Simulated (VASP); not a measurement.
# VN: structure and properties in VASP, part 2 of 8

Aim: relax VN, then compute properties on the relaxed cell. Left out of this account: 1 further run (relaxation: a spoilt try). The start is a computed cell from the Materials Project.

VASP 6.6.1, plane waves and PAW; the level of theory is named at each step.

Still holding for the runs below: The k-mesh is coarse for a metal.

So far. Step 2 (Magnetic order: ferromagnetic): The moments fall under 0.1 μB, and the mesh shows no gap.

### 3. Magnetic order: antiferromagnetic, q = (0, 0, 1/2)

This step: LDA, DFT+U (V d 3 eV), spin-polarised from an antiferromagnetic start; plane waves and PAW (V_sv, N) (VASP 6.6.1).

System of this step: VN. The structure is hexagonal, space group P-6m2 (No. 187). Conventional cell: a = 2.734 Å, b = 2.734 Å, c = 2.641 Å, α = 90.00°, β = 90.00°, γ = 120.00°. Nearest to V lie 6 N at 2.06 Å. N has 6 V at 2.06 Å nearest. Farther neighbours and most contacts between anions are not listed.

Next, a pattern with opposite moments, which needs a doubled cell; q is given in the reciprocal vectors of the primitive cell.

INCAR

```
SYSTEM = VN
PREC = Accurate
ENCUT = 520
EDIFF = 1E-06
NELM = 100
ISMEAR = 0
SIGMA = 0.05
LREAL = .FALSE.
ALGO = Normal
GGA = CA
NBANDS = 26
ISPIN = 2
MAGMOM = 2 -2 0 0
LDAU = .TRUE.
LDAUTYPE = 2
LDAUL = 2 -1
LDAUU = 3 0
LDAUJ = 0 0
LDAUPRINT = 1
LASPH = .TRUE.
LMAXMIX = 4
LORBIT = 11
LWAVE = .FALSE.
LCHARG = .FALSE.
KPAR = 4
ISIF = 2
```

POSCAR

```
VN
1.0
    2.7338961659      0.0000000000      0.0000000000
   -1.3669480830      2.3676235310      0.0000000000
    0.0000000000      0.0000000000      5.2827004600
V N
2 2
Direct
    0.6666666700      0.3333333300      0.0000000000
    0.6666666700      0.3333333300      0.5000000000
    0.3333333300      0.6666666700      0.2500000000
    0.3333333300      0.6666666700      0.7500000000
```

KPOINTS

```
Automatic mesh
0
Gamma
9 9 4
0 0 0
```

Potentials, in the order of the species: V_sv and N (LDA family, release 64).

Started as:

```console
mpirun -np 4 vasp_std
```

Output:

```text
[banner, memory and clock lines left out]
running    4 mpi-ranks, on    1 nodes
 distrk:  each k-point on    1 cores,    4 groups
 distr:  one band on    1 cores,    1 groups

 POSCAR found type information on POSCAR V N
 POSCAR found :  2 types and       4 ions
 LDA part: xc-table for (Slater(with rela. corr.)+CA(PZ))
 , standard interpolation
 POSCAR, INCAR and KPOINTS ok, starting setup
 FFT: planning ... GRIDC
 FFT: planning ... GRID_SOFT
 FFT: planning ... GRID
 WAVECAR not read
 entering main loop
       N       E                     dE             d eps       ncg     rms          rms(c)
DAV:   1     0.463751514582E+03    0.46375E+03   -0.21387E+04  3752   0.162E+03
DAV:   2    -0.142719333466E+02   -0.47802E+03   -0.46118E+03  3808   0.512E+02
DAV:   3    -0.464368819680E+02   -0.32165E+02   -0.31462E+02  4138   0.138E+02
DAV:   4    -0.471443464117E+02   -0.70746E+00   -0.70566E+00  4206   0.192E+01
DAV:   5    -0.471513758273E+02   -0.70294E-02   -0.70234E-02  4384   0.202E+00    0.459E+01
DAV:   6    -0.389481569582E+02    0.82032E+01   -0.57889E+01  4514   0.747E+01    0.135E+01
DAV:   7    -0.377275640079E+02    0.12206E+01   -0.15488E+01  4274   0.404E+01    0.145E+01
DAV:   8    -0.373369274599E+02    0.39064E+00   -0.14765E+00  3854   0.117E+01    0.356E+00
DAV:   9    -0.373348441285E+02    0.20833E-02   -0.99676E-02  4112   0.299E+00    0.891E-01
DAV:  10    -0.373339767947E+02    0.86733E-03   -0.11962E-02  3788   0.124E+00    0.406E-01
DAV:  11    -0.373338100430E+02    0.16675E-03   -0.44269E-03  4608   0.732E-01    0.187E-01
DAV:  12    -0.373336867128E+02    0.12333E-03   -0.61864E-04  3924   0.176E-01    0.605E-02
DAV:  13    -0.373336909261E+02   -0.42133E-05   -0.66120E-05  3766   0.682E-02    0.375E-02
DAV:  14    -0.373336889352E+02    0.19909E-05   -0.12047E-05  3710   0.253E-02    0.940E-03
DAV:  15    -0.373336879690E+02    0.96622E-06   -0.48927E-06  3178   0.157E-02
   1 F= -.37333688E+02 E0= -.37333500E+02  d E =-.375218E-03  mag=     0.0000
```

The job ended after 14 s (4 MPI ranks of AMD EPYC 7R43, shared host; peak memory 0.55 GiB).

Parts of OUTCAR (step 3):

```text
  LATTYP: Found a hexagonal cell.
 ALAT       =     2.7338961659
 C/A-ratio  =     1.9322974025

The static configuration has the point symmetry D_3h.

 Found     36 irreducible k-points:

   k-points           NKPTS =     36   k-points in BZ     NKDIM =     36   number of bands    NBANDS=     26

   dimension x,y,z NGX =    20 NGY =   20 NGZ =   40
   dimension x,y,z NGXF=    40 NGYF=   40 NGZF=   80

   ENCUT  =  520.0 eV  38.22 Ry    6.18 a.u.   5.08  5.08  9.82*2*pi/ulx,y,z

   NELECT =      36.0000    total number of electrons

atom =   1  type =  1  l = 2

 onsite density matrix

spin component  1

  0.3399  0.0000  0.0000  0.0000  0.0000
  0.0000  0.2584  0.0000 -0.0000 -0.0000
  0.0000  0.0000  0.3871  0.0000  0.0000
  0.0000 -0.0000  0.0000  0.2584  0.0000
  0.0000 -0.0000  0.0000  0.0000  0.3399

spin component  2

 occupancies and eigenvectors

  o =  0.2584  v = -0.0000  0.5485 -0.0000  0.8362 -0.0000  0.0000  0.0000  0.0000  0.0000  0.0000      0.0000  0.0000  0.0000  0.0000  0.0000  0.0000  0.0000  0.0000  0.0000  0.0000
  o =  0.2584  v = -0.0000  0.8362 -0.0000 -0.5485 -0.0000  0.0000  0.0000  0.0000  0.0000  0.0000      0.0000  0.0000  0.0000  0.0000  0.0000  0.0000  0.0000  0.0000  0.0000  0.0000
  o =  0.2584  v =  0.0000  0.0000  0.0000  0.0000  0.0000 -0.0000  0.5484 -0.0000  0.8362 -0.0000      0.0000  0.0000  0.0000  0.0000  0.0000  0.0000  0.0000  0.0000  0.0000  0.0000
  o =  0.2584  v =  0.0000  0.0000  0.0000  0.0000  0.0000 -0.0000  0.8362 -0.0000 -0.5484 -0.0000      0.0000  0.0000  0.0000  0.0000  0.0000  0.0000  0.0000  0.0000  0.0000  0.0000
  o =  0.3399  v = -0.9217  0.0000  0.0000  0.0000  0.3879  0.0000  0.0000  0.0000  0.0000  0.0000      0.0000  0.0000  0.0000  0.0000  0.0000  0.0000  0.0000  0.0000  0.0000  0.0000
  o =  0.3399  v =  0.3879  0.0000 -0.0000  0.0000  0.9217  0.0000  0.0000  0.0000  0.0000  0.0000      0.0000  0.0000  0.0000  0.0000  0.0000  0.0000  0.0000  0.0000  0.0000  0.0000
  o =  0.3399  v =  0.0000  0.0000  0.0000  0.0000  0.0000 -0.4434  0.0000  0.0000  0.0000  0.8963      0.0000  0.0000  0.0000  0.0000  0.0000  0.0000  0.0000  0.0000  0.0000  0.0000
  o =  0.3399  v =  0.0000  0.0000  0.0000  0.0000  0.0000 -0.8963 -0.0000  0.0000 -0.0000 -0.4434      0.0000  0.0000  0.0000  0.0000  0.0000  0.0000  0.0000  0.0000  0.0000  0.0000
  o =  0.3871  v =  0.0000  0.0000  0.0000  0.0000  0.0000 -0.0000 -0.0000 -1.0000 -0.0000 -0.0000      0.0000  0.0000  0.0000  0.0000  0.0000  0.0000  0.0000  0.0000  0.0000  0.0000
  o =  0.3871  v = -0.0000 -0.0000 -1.0000 -0.0000 -0.0000  0.0000  0.0000  0.0000  0.0000  0.0000      0.0000  0.0000  0.0000  0.0000  0.0000  0.0000  0.0000  0.0000  0.0000  0.0000

atom =   2  type =  1  l = 2

 onsite density matrix

spin component  1

  0.3399  0.0000  0.0000  0.0000  0.0000
  0.0000  0.2584  0.0000 -0.0000 -0.0000
  0.0000  0.0000  0.3871 -0.0000  0.0000
  0.0000 -0.0000 -0.0000  0.2584  0.0000
  0.0000 -0.0000  0.0000  0.0000  0.3399

spin component  2

 occupancies and eigenvectors

  o =  0.2584  v =  0.0000  0.0000  0.0000  0.0000  0.0000 -0.0000  0.5484 -0.0000  0.8362  0.0000      0.0000  0.0000  0.0000  0.0000  0.0000  0.0000  0.0000  0.0000  0.0000  0.0000
  o =  0.2584  v =  0.0000  0.0000  0.0000  0.0000  0.0000  0.0000 -0.8362  0.0000  0.5484 -0.0000      0.0000  0.0000  0.0000  0.0000  0.0000  0.0000  0.0000  0.0000  0.0000  0.0000
  o =  0.2584  v = -0.0000  0.5484 -0.0000  0.8362  0.0000  0.0000  0.0000  0.0000  0.0000  0.0000      0.0000  0.0000  0.0000  0.0000  0.0000  0.0000  0.0000  0.0000  0.0000  0.0000
  o =  0.2584  v =  0.0000 -0.8362  0.0000  0.5484 -0.0000  0.0000  0.0000  0.0000  0.0000  0.0000      0.0000  0.0000  0.0000  0.0000  0.0000  0.0000  0.0000  0.0000  0.0000  0.0000
  o =  0.3399  v =  0.0000  0.0000  0.0000  0.0000  0.0000 -0.2109 -0.0000 -0.0000  0.0000  0.9775      0.0000  0.0000  0.0000  0.0000  0.0000  0.0000  0.0000  0.0000  0.0000  0.0000
  o =  0.3399  v =  0.0000  0.0000  0.0000  0.0000  0.0000 -0.9775  0.0000  0.0000 -0.0000 -0.2109      0.0000  0.0000  0.0000  0.0000  0.0000  0.0000  0.0000  0.0000  0.0000  0.0000
  o =  0.3399  v = -0.7369  0.0000  0.0000 -0.0000  0.6760  0.0000  0.0000  0.0000  0.0000  0.0000      0.0000  0.0000  0.0000  0.0000  0.0000  0.0000  0.0000  0.0000  0.0000  0.0000
  o =  0.3399  v =  0.6760  0.0000 -0.0000 -0.0000  0.7369  0.0000  0.0000  0.0000  0.0000  0.0000      0.0000  0.0000  0.0000  0.0000  0.0000  0.0000  0.0000  0.0000  0.0000  0.0000
  o =  0.3871  v = -0.0000 -0.0000 -1.0000  0.0000 -0.0000  0.0000  0.0000  0.0000  0.0000  0.0000      0.0000  0.0000  0.0000  0.0000  0.0000  0.0000  0.0000  0.0000  0.0000  0.0000
  o =  0.3871  v =  0.0000  0.0000  0.0000  0.0000  0.0000 -0.0000 -0.0000 -1.0000  0.0000 -0.0000      0.0000  0.0000  0.0000  0.0000  0.0000  0.0000  0.0000  0.0000  0.0000  0.0000

 E-fermi :  11.2733

 spin component 1
 k-point     1 :       0.0000    0.0000    0.0000
  band No.  band energies     occupation
    ...
     15       8.6779      1.00000
     16       8.6779      1.00000
     17       9.5740      1.00000
     18      11.0557      1.00000
     19      11.0557      1.00000
     20      13.2716      0.00000
     21      13.2716      0.00000
     22      13.2967      0.00000
     23      14.2179      0.00000
     24      14.2179      0.00000
    ...

 k-point     2 :       0.1111    0.0000    0.0000
  band No.  band energies     occupation
    ...
     14       8.2951      1.00000
     15       8.3599      1.00000
     16       8.5414      1.00000
     17       9.1914      1.00000
     18      10.7355      1.00000
     19      11.3092      0.15494
     20      13.2208      0.00000
     21      13.5081      0.00000
     22      13.7304      0.00000
     23      14.1319      0.00000
    ...

 k-point     3 :       0.2222    0.0000    0.0000
  band No.  band energies     occupation
    ...
     14       7.6976      1.00000
     15       8.2468      1.00000
     16       8.4725      1.00000
     17       8.9110      1.00000
     18      10.3102      1.00000
     19      12.0005      0.00000
     20      13.0943      0.00000
     21      13.6620      0.00000
     22      13.8420      0.00000
     23      14.1932      0.00000
    ...

 k-point     4 :       0.3333    0.0000    0.0000
  band No.  band energies     occupation
    ...
     14       7.0929      1.00000
     15       7.8640      1.00000
     16       8.6739      1.00000
     17       8.9906      1.00000
     18      10.4483      1.00000
     19      12.8995      0.00000
     20      12.9542      0.00000
     21      13.4985      0.00000
     22      13.9387      0.00000
     23      14.0334      0.00000
    ...

  Total       -1.2833730     -1.2833730     -1.6573851      0.0000000     -0.0000000      0.0000000
  in kB      -60.1329938    -60.1329938    -77.6574924      0.0000000     -0.0000000      0.0000000
  external PRESSURE =     -65.9744933 kB  Pullay stress =       0.0000000 kB

  energy-cutoff  :      520.00
  volume of cell :       34.19
      direct lattice vectors                 reciprocal lattice vectors
     2.733896166  0.000000000  0.000000000     0.365778340  0.211182223  0.000000000
    -1.366948083  2.367623531  0.000000000     0.000000000  0.422364446  0.000000000
     0.000000000  0.000000000  5.282700460     0.000000000  0.000000000  0.189297123

 POSITION                                       TOTAL-FORCE (eV/Angst)
 -----------------------------------------------------------------------------------
      1.36695      0.78921      0.00000         0.000000      0.000000      0.000000
      1.36695      0.78921      2.64135        -0.000000      0.000000      0.000000
     -0.00000      1.57842      1.32068         0.000000      0.000000     -0.000000
     -0.00000      1.57842      3.96203         0.000000      0.000000      0.000000
 -----------------------------------------------------------------------------------
    total drift:                               -0.000031      0.000018     -0.000000

  FREE ENERGIE OF THE ION-ELECTRON SYSTEM (eV)
  ---------------------------------------------------
  free  energy   TOTEN  =       -37.3336879690 eV

  energy  without entropy=      -37.3333127509  energy(sigma->0) =      -37.33350036

 total charge
# of ion       s       p       d       tot
------------------------------------------
    1        2.280   6.337   3.128  11.746
    2        2.280   6.337   3.128  11.746
    3        1.235   2.486   0.000   3.720
    4        1.235   2.486   0.000   3.720
--------------------------------------------------
tot          7.030  17.645   6.257  30.932

 magnetization (x)
# of ion       s       p       d       tot
------------------------------------------
    1       -0.000   0.000  -0.000  -0.000
    2        0.000  -0.000   0.000   0.000
    3        0.000   0.000   0.000   0.000
    4        0.000   0.000   0.000   0.000
--------------------------------------------------
tot          0.000   0.000   0.000   0.000

[... 1 part as in an earlier step ...]

[... 6 further parts left out ...]
```

Numbers from this step:

| Quantity | Value |
| --- | --- |
| electrons | 36 |
| bands | 26 |
| irreducible k-points | 36 |
| free energy (TOTEN) | -37.33 eV |
| energy at zero smearing | -37.33 eV |
| pressure | -6.597 GPa |

The spin moment in the PAW sphere vanishes on all atoms.

The energy lies +0.0 meV an atom from the first pattern, a difference of sampling, since both runs hold the same state. The moments fall under 0.1 μB, and the mesh shows no gap.

(Continued in part 3 of 8.)

[Lines on the potential files, build, host, timing and source positions are cut from VASP's logs without a mark.]

[Logs are printed without paths, hosts, clocks, repeated set-up lines and the standing remarks that a program may print on its own settings, such as how far it seeks lower states.]

[Hosts, paths, dates, database ids (printed as entryN), source tags and the programs' standing remarks are cut or masked in the printed files.]

[A measured line is paired with the nearest computed mode of its activity, which favours agreement.]

[In band tables of VASP the shares of atoms and orbitals are scaled to a sum of 1 inside the atoms' spheres.]
